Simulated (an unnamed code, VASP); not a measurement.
# TiO2 (Anatase): VASP beside the unnamed code

Aim: how closely do two programs agree when they are given the same cell, functional and k mesh? The structure shown is the end of the unnamed-code relaxation below.

Method: plane waves, with VASP 6.6.1 beside it; LDA, in the unnamed code.

## (1) The structure

The structure is tetragonal, space group I4_1/amd (No. 141). The conventional cell has a = 3.628 Å, b = 3.628 Å, c = 9.950 Å, α = 90.00°, β = 90.00°, γ = 90.00°. Nearest to O lie 3 Ti at 1.88 to 2.00 Å. Ti has 6 O at 1.88 to 2.00 Å nearest. Farther neighbours and most contacts between anions are not listed.

## (2) the unnamed code: relaxation, LDA

The unnamed code runs on its PAW soft_1 files.

This run makes the geometry at which the two programs are then compared.

input.yaml reads:

```yaml
crystal:
  lattice:
    - [-1.8138319112, 1.8138319112, 4.8896723092]
    - [1.8138319112, -1.8138319112, 4.8896723092]
    - [1.8138319112, 1.8138319112, -4.8896723092]
  atoms:
    - { symbol: O, position: [0.2035513142, 0.2035513142, 0.0] }
    - { symbol: O, position: [0.9535513142, 0.4535513142, 0.5] }
    - { symbol: O, position: [0.5464486858, 0.0464486858, 0.5] }
    - { symbol: O, position: [0.7964486858, 0.7964486858, 0.0] }
    - { symbol: Ti, position: [0.0, 0.0, 0.0] }
    - { symbol: Ti, position: [0.75, 0.25, 0.5] }
  conventional_axes: [[0, 1, 1], [1, 0, 1], [1, 1, 0]]
kpoints:
  mp_grid: { grid: [12, 12, 12] }
hamiltonian:
  xc: lda
  pseudopotentials: { kind: paw, paw: { folder: soft_1 }, xc_functional: pbe }
scf:
  occupations: { method: fixed }
output:
  forces: true
  stress: true
  eigenvalues: true
relax:
  adjacent_minimum: "off"
  f_tol: 0.001
  max_steps: 60
  cell: { stress_tol: 0.01, fix: [a, b, gamma] }
```

Command:

```console
dft run input.yaml --threads 8 --pin off --max-ram 20480MiB --backend cpu --events-out ev --progress --plain --runs-dir out
```

Numbers of over 12 decimals in the logs are rounded to 6 here.

The log of the run:

```text
basis.fft_grid_basis auto: the FFT boxes are laid along the combinations [[1, 0, 1], [0, 1, 1], [0, 0, 1]] of the cell's own vectors, 3.628, 3.628 and 5.522 Å long. The dense box has 25×25×40 points. Along the cell's own vectors, as sized, it would have 40×40×40, 2.56 times as many. Of the 16 symmetry operations that the crystal satisfies within crystal.symmetry.tolerance (time reversal apart; of a slab, those that k [...]
Engine: dft, x86_64-unknown-linux-gnu
Pseudopotentials: kind: paw
Pseudopotential: O, paw, valence charge 6, recommended cutoff 420 eV (normal), soft_1/O.paw
Pseudopotential: Ti, paw, valence charge 12, recommended cutoff 420 eV (normal), soft_1/Ti.paw
Functional definition: SPW92
  exchange = slater_x
  correlation = pw_c
Crystal: 6 atoms, lattice volume = 64.348 Å³
Basis set: ecut = 420 eV, 1269 PW (Γ), FFT grids on a1+a3, a2+a3, a3
Bands: 30, of which v1, the nominal top of the filled ones, is band 24 counted from 1 (23 counted from 0)
Symmetry: 16 space group operations
Space group: I41/amd (ITA 141), of the structure as read, at distance tolerance 4.0e-5 Å
k-points: 163 of 1728
Non-local potential: O, projectors of the file, l = 0: 2, l = 1: 2, l = 2: 1
Non-local potential: Ti, projectors of the file, l = 0: 3, l = 1: 2, l = 2: 3, l = 3: 1
PAW form: soft (Blöchl's): semilocal exchange-correlation on the pseudo side does not see the compensation charge
PAW frozen core: O, regenerated for the run's functional, and the local potential with it (the file was generated under x = pbe(κ = 0.804, μ = 0.219515), c = pbe(β = 0.066725))
PAW frozen core: Ti, regenerated for the run's functional, and the local potential with it (the file was generated under x = pbe(κ = 0.804, μ = 0.219515), c = pbe(β = 0.066725))
PAW one-centre angular grid: O, 110 points (default); XC on 64 Gauss nodes
PAW one-centre angular grid: Ti, 590 points (default); XC on 64 Gauss nodes
Initial density: superposition of atomic densities (chi_scale 0.1, normalization cell, long waves kept (reshape's long-wave potential 0.00 eV rms))
Initial wavefunctions: pseudopotential atomic-orbital guess
Functional: x = slater, c = lda
SCF iter   1: F=—  HF=-7131.089863 eV  |F-HF|=—  |Δ(HF+E_count)|=         —  Δρ=6.31e-2  dr2=2.74e0  ethr=3.10e-3  ⟨swp⟩=3.8  Hψ=15861  notcnv=0  defer=317
preconditioner: auto → Resta (q_TF=auto, 2.598 Å⁻¹)  ε∞=7.6  [insulator: Δε(μ)=2.524 eV  Ē_g=10.221 eV  n_scr=24 (ndim 8)  ℏωp=26.2 eV  f_vac=0.000  ε∞_Penn≈7.6]
SCF iter   2: F=—  HF=-7130.642908 eV  |F-HF|=—  |Δ(HF+E_count)|=   4.47e-1  Δρ=3.57e-2  dr2=8.89e-1  ethr=3.10e-3  ⟨swp⟩=2.1  Hψ=8618  notcnv=0  defer=363
SCF iter   3: F=—  HF=-7130.464574 eV  |F-HF|=—  |Δ(HF+E_count)|=   1.78e-1  Δρ=2.17e-2  dr2=3.81e-1  ethr=1.85e-3  ⟨swp⟩=2.0  Hψ=7199  notcnv=0  defer=326
SCF iter   4: F=—  HF=-7130.364351 eV  |F-HF|=—  |Δ(HF+E_count)|=   1.00e-1  Δρ=5.11e-3  dr2=1.98e-2  ethr=7.93e-4  ⟨swp⟩=2.1  Hψ=8281  notcnv=0  defer=365
SCF iter   5: F=—  HF=-7130.364622 eV  |F-HF|=—  |Δ(HF+E_count)|=   2.71e-4  Δρ=1.62e-3  dr2=1.71e-3  ethr=4.12e-5  ⟨swp⟩=2.2  Hψ=6652  notcnv=0  defer=626
SCF iter   6: F=—  HF=-7130.365078 eV  |F-HF|=—  |Δ(HF+E_count)|=   4.56e-4  Δρ=2.55e-4  dr2=2.32e-5  ethr=3.56e-6  ⟨swp⟩=2.0  Hψ=6831  notcnv=0  defer=652
SCF iter   7: F=—  HF=-7130.365092 eV  |F-HF|=—  |Δ(HF+E_count)|=   1.35e-5  Δρ=2.76e-5  dr2=3.81e-7  ethr=4.83e-8  ⟨swp⟩=2.0  Hψ=7215  notcnv=0  defer=278
SCF iter   8: F=-7130.365092 eV  HF=-7130.365092 eV  |F-HF|=6.14e-9  |Δ(HF+E_count)|=   1.87e-7  Δρ=5.28e-6  dr2=2.01e-8  ethr=2.08e-10  ⟨swp⟩=9.3  Hψ=21882  notcnv=0
SCF 1 converged in 8 iterations: F = -7130.365092 eV  dr2 = 2.01e-8
  greatest PAW one-centre occupation: 0.998 electrons in one spin orbital (limit 2), on the Ti atom at site 5 (counted from 0), in its partial waves of l = 0
relax step   1: F+E_penalty+E_count = -7130.36509208 eV  Δ(F+E_penalty+E_count) = +0.000e0 eV  max|allowed force component| = 6.386e-2 eV/Å  Δτ_max = 0.0000 Å  P = +9.263 GPa  Ω = 64.348 Å³  fix = [a, b, gamma]  reactions: a +12.225, b +12.225 GPa  (8 SCF iters, dr2 threshold 1.00e-7 eV, accepted)
[...]
relax step   8: F+E_penalty+E_count = -7130.37969431 eV  Δ(F+E_penalty+E_count) = -2.300e-4 eV  max|allowed force component| = 1.705e-4 eV/Å  Δτ_max = 0.0000 Å  P = +5.647 GPa  Ω = 65.466 Å³  fix = [a, b, gamma]  reactions: a +8.464, b +8.464 GPa  stress off target by 1.24e-2 GPa on what of the cell is left free  SCF on the basis re-selected at this cell (its energy is not comparable with the rows above)  (7 SCF iters)
[...]
relax step   9: F+E_penalty+E_count = -7130.37968358 eV  Δ(F+E_penalty+E_count) = +1.073e-5 eV  max|allowed force component| = 1.964e-6 eV/Å  Δτ_max = 0.0000 Å  P = +5.637 GPa  Ω = 65.469 Å³  energy of the carried Pulay correction = -1.083e-5 eV  fix = [a, b, gamma]  reactions: a +8.455, b +8.455 GPa  (5 SCF iters, dr2 threshold 3.82e-10 eV, accepted)
[...]
relax step  10: F+E_penalty+E_count = -7130.37968610 eV  Δ(F+E_penalty+E_count) = -2.513e-6 eV  max|allowed force component| = 2.553e-6 eV/Å  Δτ_max = 0.0000 Å  P = +5.637 GPa  Ω = 65.469 Å³  fix = [a, b, gamma]  reactions: a +8.455, b +8.455 GPa  stress off target by 3.89e-4 GPa on what of the cell is left free  SCF on the basis re-selected at this cell (its energy is not comparable with the rows above)  (6 SCF iters)
basis re-selected at this cell: Δ(F+E_penalty+E_count) = -2.513e-6 eV, ΔP = +0.000 GPa vs the last step (what re-selecting the basis moved, of the pressure what is left beyond the Pulay correction that the steps carried, after the strain that the cell walked since its last selection, with what the two solves' SCF thresholds leave and, on support functions, any second-order correction that the steps lacked; it is no m [...]
SCF converged after 6 iterations
Free energy (F): -7130.379686 eV
Harris-Foulkes:  -7130.379686 eV  (|F-HF|=1.82e-12)
Internal energy: -7130.379686 eV  (E = F + TS)
E sigma→0 (E₀):  -7130.379686 eV
Fermi energy:    7.343662 eV
--- Per-component energies (eV) ---
  E_band       = -440.461527
  E_kinetic    = 1234.908946
  E_local      = -3637.098286  (includes V_loc(G=0)·N_el)
  E_nonlocal   = 341.666930
  E_hartree    = 1398.794531
  E_xc         = -514.366455
  E_vxc        = -655.446996  (∫ρ·V_xc dr)
  E_paw        = -2591.554364  (= ΣΔE_a)
  E_vpaw       = -522.084225  (= ΣTr[D̂ρ^β])
  E_aug_tail   = 0.002998  (compensation charges beyond the density's cutoff)
  E_ewald      = -3363.773573
  E_core_change = 1.039587  (= ΣΔE_core)
  E_smearing   = -0.000000  (= −TS)
  E_closure    = -0.000000  (closes the sum)
  Σ components = -7130.379686   (vs F -7130.379686, Δ=0.00e0)
--- Forces (eV/Å), atoms counted from 1 ---
  atom   1  O      0.00000000    -0.00000000     0.00000255
  atom   2  O     -0.00000000    -0.00000000     0.00000255
  atom   3  O     -0.00000000     0.00000000    -0.00000255
  atom   4  O      0.00000000     0.00000000    -0.00000255
  atom   5  Ti     0.00000000    -0.00000000     0.00000000
  atom   6  Ti     0.00000000    -0.00000000     0.00000000
  max |Σ_I F_I| component: 8.24e-18 eV/Å
--- Stress (GPa, compression-positive) ---
        8.454937       0.000000       0.000000
        0.000000       8.454937      -0.000000
        0.000000       0.000000       0.000389
  P = ⅓ Tr σ = 5.6368 GPa (56.368 kbar)
--- Band table (eV; the first three rows and the last of 163) ---
  k-point 0: bands = [... 20 lower, 6.5079, 6.5079, 6.9846, 6.9846, 9.8149, 10.4316, 12.1754, 12.1754, ... 2 higher]
  k-point 1: bands = [... 20 lower, 6.3992, 6.5492, 6.6158, 7.0897, 10.1581, 10.5025, 11.8353, 11.9025, ... 2 higher]
  k-point 2: bands = [... 20 lower, 6.0507, 6.0661, 6.7206, 7.2842, 10.5583, 10.8603, 11.2204, 11.5646, ... 2 higher]
  k-point 162: bands = [... 20 lower, 6.1806, 6.1806, 7.3111, 7.3111, 10.1133, 10.1133, 11.7867, 11.7867, ... 2 higher]
--- Relaxed structure (7 steps of the walk, 7 accepted, 3 SCFs on fresh bases) ---
  F+E_penalty+E_count = -7130.37968610 eV   max|allowed force component| = 2.553e-6 eV/Å   (the final SCF, on the basis selected at the relaxed cell)
  cell:  # Å, volume = 65.4686 Å³
    - [-1.8138319112, 1.8138319112, 4.974836]
    - [1.8138319112, -1.8138319112, 4.974836]
    - [1.8138319112, 1.8138319112, -4.974836]
  atoms:
    - { symbol: O, position: [0.201379, 0.201379, 0] }
    - { symbol: O, position: [0.951379, 0.451379, 0.500000] }
    - { symbol: O, position: [0.548621, 0.048621, 0.5] }
    - { symbol: O, position: [0.798621, 0.798621, 0] }
    - { symbol: Ti, position: [0, 0, 0] }
    - { symbol: Ti, position: [0.750000, 0.25, 0.5] }
```

The job ended after 14 s (8 threads of Intel Xeon 6975P-C (Granite Rapids), shared host; peak memory 0.66 GiB).

## (3) VASP: single point, LDA, pair 1

The same cell, functional (in two slightly different forms) and mesh now go to VASP, with its own data sets.

Lines of VASP's logs that name or quote its potential files are left out.

INCAR reads:

```
SYSTEM = TiO2
PREC = Accurate
ENCUT = 600
EDIFF = 1E-06
NELM = 120
ISMEAR = 0
SIGMA = 0.01
LREAL = .FALSE.
ALGO = Normal
GGA = PW92
NBANDS = 30
LASPH = .TRUE.
LORBIT = 11
LWAVE = .FALSE.
LCHARG = .FALSE.
ISIF = 2
GGA_COMPAT = .FALSE.
EFERMI = MIDGAP
KPAR = 2
```

POSCAR reads:

```
TiO2
1.0
   -1.8138319112      1.8138319112      4.9748363779
    1.8138319112     -1.8138319112      4.9748363779
    1.8138319112      1.8138319112     -4.9748363779
O Ti
4 2
Direct
    0.2013788867      0.2013788867      0.0000000000
    0.9513788867      0.4513788867      0.5000000000
    0.5486211133      0.0486211133      0.5000000000
    0.7986211133      0.7986211133      0.0000000000
    0.0000000000      0.0000000000      0.0000000000
    0.7500000000      0.2500000000      0.5000000000
```

KPOINTS reads:

```
Automatic mesh
0
Gamma
12 12 12
0 0 0
```

The projector-augmented-wave data sets are O and Ti_sv (LDA family, release 64).

Command:

```console
mpirun -np 2 vasp_std
```

The log of the run:

```text
[banner, memory and clock lines left out]
running    2 mpi-ranks, on    1 nodes
 distrk:  each k-point on    1 cores,    2 groups
 distr:  one band on    1 cores,    1 groups

 POSCAR found type information on POSCAR O Ti
 POSCAR found :  2 types and       6 ions
|                                                                             |
|               ----> ADVICE to this user running VASP <----                  |
|                                                                             |
|     You enforced a specific xc type in the INCAR file but a different       |
|     [... a line on the potential file left out ...]
|     I HOPE YOU KNOW WHAT YOU ARE DOING!                                     |
|                                                                             |

 LDA part: xc-table for (Slater(with rela. corr.)+PW92), standard interpolation
 POSCAR, INCAR and KPOINTS ok, starting setup
 FFT: planning ... GRIDC
 FFT: planning ... GRID_SOFT
 FFT: planning ... GRID
 WAVECAR not read
 entering main loop
       N       E                     dE             d eps       ncg     rms          rms(c)
DAV:   1     0.710820296548E+03    0.71082E+03   -0.26936E+04  9780   0.206E+03
DAV:   2     0.458872288961E+02   -0.66493E+03   -0.63227E+03 10474   0.583E+02
DAV:   3    -0.697280665520E+02   -0.11562E+03   -0.11287E+03 14396   0.215E+02
DAV:   4    -0.751034707261E+02   -0.53754E+01   -0.53688E+01 14244   0.476E+01
DAV:   5    -0.752972807797E+02   -0.19381E+00   -0.19375E+00 13298   0.747E+00    0.339E+01
DAV:   6    -0.591946491563E+02    0.16103E+02   -0.10037E+02 13116   0.992E+01    0.119E+01
DAV:   7    -0.589289904365E+02    0.26566E+00   -0.14728E+01 13136   0.320E+01    0.923E+00
DAV:   8    -0.588848647807E+02    0.44126E-01   -0.28662E+00 12184   0.179E+01    0.368E+00
DAV:   9    -0.587421279011E+02    0.14274E+00   -0.88317E-01 12412   0.931E+00    0.957E-01
DAV:  10    -0.587497395908E+02   -0.76117E-02   -0.99238E-02 11696   0.248E+00    0.522E-01
DAV:  11    -0.587446949712E+02    0.50446E-02   -0.27135E-02 11550   0.108E+00    0.816E-02
DAV:  12    -0.587448815934E+02   -0.18662E-03   -0.22736E-03 11652   0.532E-01    0.149E-01
DAV:  13    -0.587447252896E+02    0.15630E-03   -0.45856E-04 12486   0.238E-01    0.336E-02
DAV:  14    -0.587447219338E+02    0.33558E-05   -0.73447E-05 13974   0.813E-02    0.119E-02
DAV:  15    -0.587447219131E+02    0.20702E-07   -0.11993E-05 13126   0.341E-02    0.555E-03
DAV:  16    -0.587447218463E+02    0.66721E-07   -0.70697E-07  6222   0.102E-02
   1 F= -.58744722E+02 E0= -.58744722E+02  d E =0.000000E+00
```

Parts of OUTCAR (step 3):

```text
ion  position               nearest neighbor table
   1  0.201  0.201  0.000-   6 1.88   6 1.88   5 2.00
   2  0.951  0.451  0.500-   5 1.88   5 1.88   6 2.00
   3  0.549  0.049  0.500-   5 1.88   5 1.88   6 2.00
   4  0.799  0.799  0.000-   6 1.88   6 1.88   5 2.00
   5  0.000  0.000  0.000-   3 1.88   2 1.88   3 1.88   2 1.88   1 2.00   4 2.00
   6  0.750  0.250  0.500-   4 1.88   1 1.88   4 1.88   1 1.88   2 2.00   3 2.00

  LATTYP: Found a body centered tetragonal cell.
 ALAT       =     3.6276638224
 C/A-ratio  =     2.7427218295

 Subroutine GETGRP returns: Found 16 space group operations
 (whereof  8 operations were pure point group operations)

The static configuration has the point symmetry D_2d.
 The point group associated with its full space group is D_4h.

 Found    163 irreducible k-points:

   k-points           NKPTS =    163   k-points in BZ     NKDIM =    163   number of bands    NBANDS=     30

   dimension x,y,z NGX =    48 NGY =   48 NGZ =   48
   dimension x,y,z NGXF=    96 NGYF=   96 NGZF=   96

   ENCUT  =  600.0 eV  44.10 Ry    6.64 a.u.  11.18 11.18 11.18*2*pi/ulx,y,z

   NELECT =      48.0000    total number of electrons

 k-points in reciprocal lattice and weights: Automatic mesh
   0.00000000  0.00000000  0.00000000       0.001
   0.08333333  0.00000000 -0.00000000       0.005
   0.16666667  0.00000000 -0.00000000       0.005
   0.25000000  0.00000000 -0.00000000       0.005
   0.33333333  0.00000000 -0.00000000       0.005
   0.41666667  0.00000000  0.00000000       0.005
   0.50000000  0.00000000 -0.00000000       0.002
   0.08333333  0.08333333 -0.00000000       0.005
   0.16666667  0.08333333  0.00000000       0.009
[...]
-0.41666667 -0.41666667  0.41666667       0.001
   0.50000000  0.50000000  0.50000000       0.001

 average (electrostatic) potential at core
       1 -71.1037       2 -71.1037       3 -71.1037       4 -71.1037       5 -76.5659
       6 -76.5659

 E-fermi :   4.6150

 k-point     1 :       0.0000    0.0000    0.0000
  band No.  band energies     occupation
    ...
     20       2.5237      2.00000
     21       2.5525      2.00000
     22       2.5525      2.00000
     23       3.0301      2.00000
     24       3.0301      2.00000
     25       5.8362      0.00000
     26       6.4542      0.00000
     27       8.2000      0.00000
     28       8.2000      0.00000
     29       8.2439      0.00000
    ...

 k-point     2 :       0.0833    0.0000   -0.0000
  band No.  band energies     occupation
    ...
     20       2.4031      2.00000
     21       2.5426      2.00000
     22       2.5509      2.00000
     23       2.8882      2.00000
     24       3.0477      2.00000
     25       6.0234      0.00000
     26       6.4955      0.00000
     27       7.9248      0.00000
     28       8.0116      0.00000
     29       8.1715      0.00000
    ...

 k-point     3 :       0.1667    0.0000   -0.0000
  band No.  band energies     occupation
    ...
     20       2.0090      2.00000
     21       2.4240      2.00000
     22       2.5924      2.00000
     23       2.6593      2.00000
     24       3.0890      2.00000
     25       6.4478      0.00000
     26       6.6302      0.00000
     27       7.4688      0.00000
     28       7.6294      0.00000
     29       8.1108      0.00000
    ...

  Total        3.8012082      3.8012082      0.2369184      0.0000000      0.0000000      0.0000000
  in kB       93.0249340     93.0249340      5.7979779      0.0000000      0.0000000      0.0000000
  external PRESSURE =      63.9492820 kB  Pullay stress =       0.0000000 kB

  energy-cutoff  :      600.00
  volume of cell :       65.47
      direct lattice vectors                 reciprocal lattice vectors
    -1.813831911  1.813831911  4.974836378     0.000000000  0.275659501  0.100505818
     1.813831911 -1.813831911  4.974836378     0.275659501  0.000000000  0.100505818
     1.813831911  1.813831911 -4.974836378     0.275659501  0.275659501  0.000000000

 POSITION                                       TOTAL-FORCE (eV/Angst)
 -----------------------------------------------------------------------------------
      0.00000      0.00000      2.00365        -0.000000     -0.000000      0.007211
      0.00000      1.81383      4.49107        -0.000000     -0.000000      0.007211
      0.00000      1.81383      0.48376         0.000000      0.000000     -0.007211
      0.00000      0.00000      7.94602         0.000000      0.000000     -0.007211
      0.00000      0.00000      0.00000         0.000000      0.000000      0.000000
      0.00000      1.81383      2.48742         0.000000      0.000000      0.000000
 -----------------------------------------------------------------------------------
    total drift:                                0.000000     -0.000000      0.000000

  FREE ENERGIE OF THE ION-ELECTRON SYSTEM (eV)
  ---------------------------------------------------
  free  energy   TOTEN  =       -58.7447218463 eV

  energy  without entropy=      -58.7447218463  energy(sigma->0) =      -58.74472185

 total charge
# of ion       s       p       d       tot
------------------------------------------
    1        1.562   3.517   0.000   5.079
    2        1.562   3.517   0.000   5.079
    3        1.562   3.517   0.000   5.079
    4        1.562   3.517   0.000   5.079
    5        2.246   6.337   1.865  10.448
    6        2.246   6.337   1.865  10.448
--------------------------------------------------
tot         10.739  26.743   3.729  41.211

[... 3 further parts left out ...]
```

This run has no spin polarisation, so a moment on Ti, if there is one, isn't seen.

## (4) Differences

Known differences besides the potentials themselves: fixed occupations in the unnamed code, narrow Gaussian smearing in VASP; the cutoff is 420 eV in the unnamed code and 600 eV in VASP; VASP's log shows a relativistic correction to its local exchange, the unnamed code's none; the unnamed code's pressure holds a Pulay correction, VASP's none. Total energies have different zeros and are not compared.

The two programs side by side:

```
              quantity  unnamed  VASP  difference
        pressure (GPa)    5.64   6.39       -0.76
gap on the k mesh (eV)   2.471  2.442      +0.029
```

The largest component of a force difference here is 7 meV/Å. A gap on the mesh is an upper bound, since the band edges may lie between its points.

[end of part 1 of 2]

[Lines on the potential files, build, host, timing and source positions are cut from VASP's logs without a mark.]

[Logs are printed without paths, hosts, clocks, repeated set-up lines and the standing remarks that a program may print on its own settings, such as how far it seeks lower states.]

[Hosts, paths, dates, database ids (printed as entryN), source tags and the programs' standing remarks are cut or masked in the printed files.]

[VASP runs that did not converge can be left out without a line of their own.]
